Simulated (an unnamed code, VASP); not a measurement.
# Cross-check of CuH8C6N2Cl2 (C2/m) between VASP and the unnamed code, part 2 of 2

Aim: how closely do two programs agree when they are given the same cell, functional and k mesh? The cell is taken from a series of runs on this material, whose earlier steps may have relaxed, scaled, displaced or heated it; both programs get it as it stands.

VASP 6.6.1 and the unnamed code.

So far: The starting structure; the unnamed code: single point, LDA.

### Step 3. VASP: single point, LDA

Level of this step: LDA, no spin polarisation; plane waves and PAW (Cu, H, C, N, Cl) (VASP).

The same cell, functional (in two slightly different forms), mesh and smearing now go to VASP, with its own data sets.

Lines of VASP's logs that name or quote its potential files are left out.

The input, INCAR:

```
SYSTEM = CuH8C6N2Cl2
PREC = Accurate
ENCUT = 600
EDIFF = 1E-06
NELM = 120
ISMEAR = 0
SIGMA = 0.05
LREAL = Auto
ALGO = Normal
GGA = PW92
NBANDS = 374
LASPH = .TRUE.
LORBIT = 11
LWAVE = .FALSE.
LCHARG = .FALSE.
ISIF = 2
GGA_COMPAT = .FALSE.
```

The input, POSCAR:

```
CuH8C6N2Cl2
1.0
   12.2098600000     -0.0329200000     -0.1462300000
   -0.0354500000     13.4285400000     -0.0279200000
   -2.6162500000     -0.0118400000      9.0278400000
Cu H C N Cl
8 64 48 16 16
Direct
    0.9520000000      0.2509400000      0.6571800000
    0.0442900000      0.2521000000      0.3430100000
    0.4559100000      0.9976800000      0.6564800000
    0.5482500000      0.9987500000      0.3425200000
    0.9558800000      0.7508700000      0.6545800000
    0.0461100000      0.7525000000      0.3432400000
    0.4539800000      0.4972700000      0.6568700000
    0.5442500000      0.4988300000      0.3455600000
    0.8250200000      0.4086400000      0.4630200000
    0.1746400000      0.4106100000      0.5325700000
    0.3295800000      0.1538500000      0.4626500000
    0.6753600000      0.1571800000      0.5337200000
    0.1707000000      0.0959100000      0.5370000000
    0.8248400000      0.0925000000      0.4661900000
    0.6742700000      0.3409800000      0.5362200000
    0.3281500000      0.3382700000      0.4631800000
    0.5499000000      0.0710700000      0.9262100000
    0.4032400000      0.0608600000      0.1142200000
    0.0503900000      0.3243400000      0.9257700000
    0.9049700000      0.3149300000      0.1078700000
    0.4364700000      0.4291700000      0.0843500000
    0.5491900000      0.4251700000      0.9262600000
    0.9492800000      0.1800400000      0.0761600000
    0.0978200000      0.1889000000      0.8849500000
    0.6270200000      0.1790400000      0.0101400000
    0.3995000000      0.1616400000      0.9893800000
    0.1196200000      0.4360900000      0.0095200000
    0.8940800000      0.4203700000      0.9891800000
    0.3797700000      0.3161600000      0.9912500000
    0.6284300000      0.3186400000      0.0090300000
[... 116 atom lines left out ...]
    0.3646700000      0.4964100000      0.3761300000
    0.6337800000      0.4985000000      0.6265500000
    0.8216000000      0.7478900000      0.7732600000
    0.1811300000      0.7536700000      0.2254300000
    0.3186100000      0.4962200000      0.7740700000
    0.6785500000      0.5019400000      0.2269200000
```

The input, KPOINTS:

```
Automatic mesh
0
Gamma
1 1 2
0 0 0
```

PAW data sets: Cu, H, C, N and Cl (LDA family, release 64).

Run with:

```sh
export OMP_NUM_THREADS=3
mpirun -np 1 vasp_std
```

Numbers of over 12 decimals in the logs are rounded to 6 here.

Log:

```text
[banner, memory and clock lines left out]
running    1 mpi-ranks, on    1 nodes
[...]
Offloading initialized ...    1 GPUs detected
[...]
|                                                                             |
|               ----> ADVICE to this user running VASP <----                  |
|                                                                             |
|     You enforced a specific xc type in the INCAR file but a different       |
|     [... a line on the potential file left out ...]
|     I HOPE YOU KNOW WHAT YOU ARE DOING!                                     |
|                                                                             |

 LDA part: xc-table for (Slater(with rela. corr.)+PW92), standard interpolation
 POSCAR, INCAR and KPOINTS ok, starting setup
[...]
entering main loop
       N       E                     dE             d eps       ncg     rms          rms(c)
DAV:   1     0.605745867418E+04    0.60575E+04   -0.23305E+05  1496   0.158E+03
DAV:   2     0.172287251965E+03   -0.58852E+04   -0.52446E+04  1664   0.413E+02
DAV:   3    -0.931023164669E+03   -0.11033E+04   -0.10268E+04  1704   0.186E+02
DAV:   4    -0.106755938956E+04   -0.13654E+03   -0.13074E+03  2448   0.693E+01
[...]
DAV:  45    -0.948862102741E+03    0.94524E-06   -0.15134E-05   832   0.573E-03    0.282E-02
DAV:  46    -0.948862101563E+03    0.11775E-05   -0.71131E-06   848   0.522E-03    0.251E-02
DAV:  47    -0.948862101107E+03    0.45629E-06   -0.44362E-06   832   0.351E-03
   1 F= -.94886210E+03 E0= -.94882935E+03  d E =-.654984E-01
```

Parts of OUTCAR (step 3):

```text
  FREE ENERGIE OF THE ION-ELECTRON SYSTEM (eV)
  ---------------------------------------------------
  free  energy   TOTEN  =      -948.8621011069 eV

  energy  without entropy=     -948.7966027313  energy(sigma->0) =     -948.82935192
```

The gap is under twice the smearing width, so the edge states are partly filled and the run can't tell a small gap from a semimetal.

### Step 4. Differences

Known differences besides the potentials themselves: the two LDA forms differ slightly; the data sets hold 600 valence electrons in the unnamed code (on its default PAW (the set named soft_2) files) and 536 in VASP; the cutoff is 420 eV in the unnamed code and 600 eV in VASP (PREC = Accurate, projectors in real space); VASP's log shows a relativistic correction to its local exchange, the unnamed code's none. Total energies have different zeros and are not compared.

Compared:

```
      quantity  unnamed  VASP  difference
pressure (GPa)   -0.01  0.05       -0.07
```

Forces on 8 of the 152 atoms, those with the largest forces and the largest differences (eV/Å; atoms numbered as in POSCAR):

```
atom         unnamed x, y, z            VASP x, y, z
 C84   0.000, -0.003, -0.001    0.043, -0.005, 0.070
 C86     0.005, 0.009, 0.005   -0.037, 0.011, -0.067
 C87    -0.002, 0.000, 0.003     0.039, 0.003, 0.074
 C88   -0.001, 0.015, -0.008   -0.042, 0.019, -0.079
C105  -0.001, -0.005, -0.002  -0.042, -0.007, -0.073
C106   -0.001, -0.003, 0.004    0.040, -0.007, 0.076
C111    -0.001, 0.000, 0.000     0.039, 0.003, 0.072
C112    0.001, 0.007, -0.001   -0.041, 0.010, -0.070
```

The forces differ by 23 meV/Å r.m.s., where the r.m.s. force is 0.004 eV/Å in the unnamed code and 0.022 eV/Å in VASP: the atoms lie near their places of rest in the unnamed code, so a percentage would say little (all taken over all components). VASP's last cycles still show a density residual of 3e-03, so its state may not be settled.

### Step 5. What came out

```yaml
r_m_s_force_difference_single_point_lda: 23 meV/Å
```

In words: The r.m.s. force difference is 23 meV/Å (single point, LDA), beyond the 12 meV/Å picked in this series as the mark of a large difference. The data sets hold unlike numbers of valence electrons (600 in the unnamed code and 536 in VASP), so part of the differences may come from the potentials. What causes the difference of the single point, LDA pair stays open here. How closely two codes agree says nothing of how well the functional describes the real material.

[Lines on the potential files, build, host, timing and source positions are cut from VASP's logs without a mark.]

[Logs are printed without paths, hosts, clocks, repeated set-up lines and the standing remarks that a program may print on its own settings, such as how far it seeks lower states.]

[Hosts, paths, dates, database ids (printed as entryN), source tags and the programs' standing remarks are cut or masked in the printed files.]

[VASP runs that did not converge can be left out without a line of their own.]
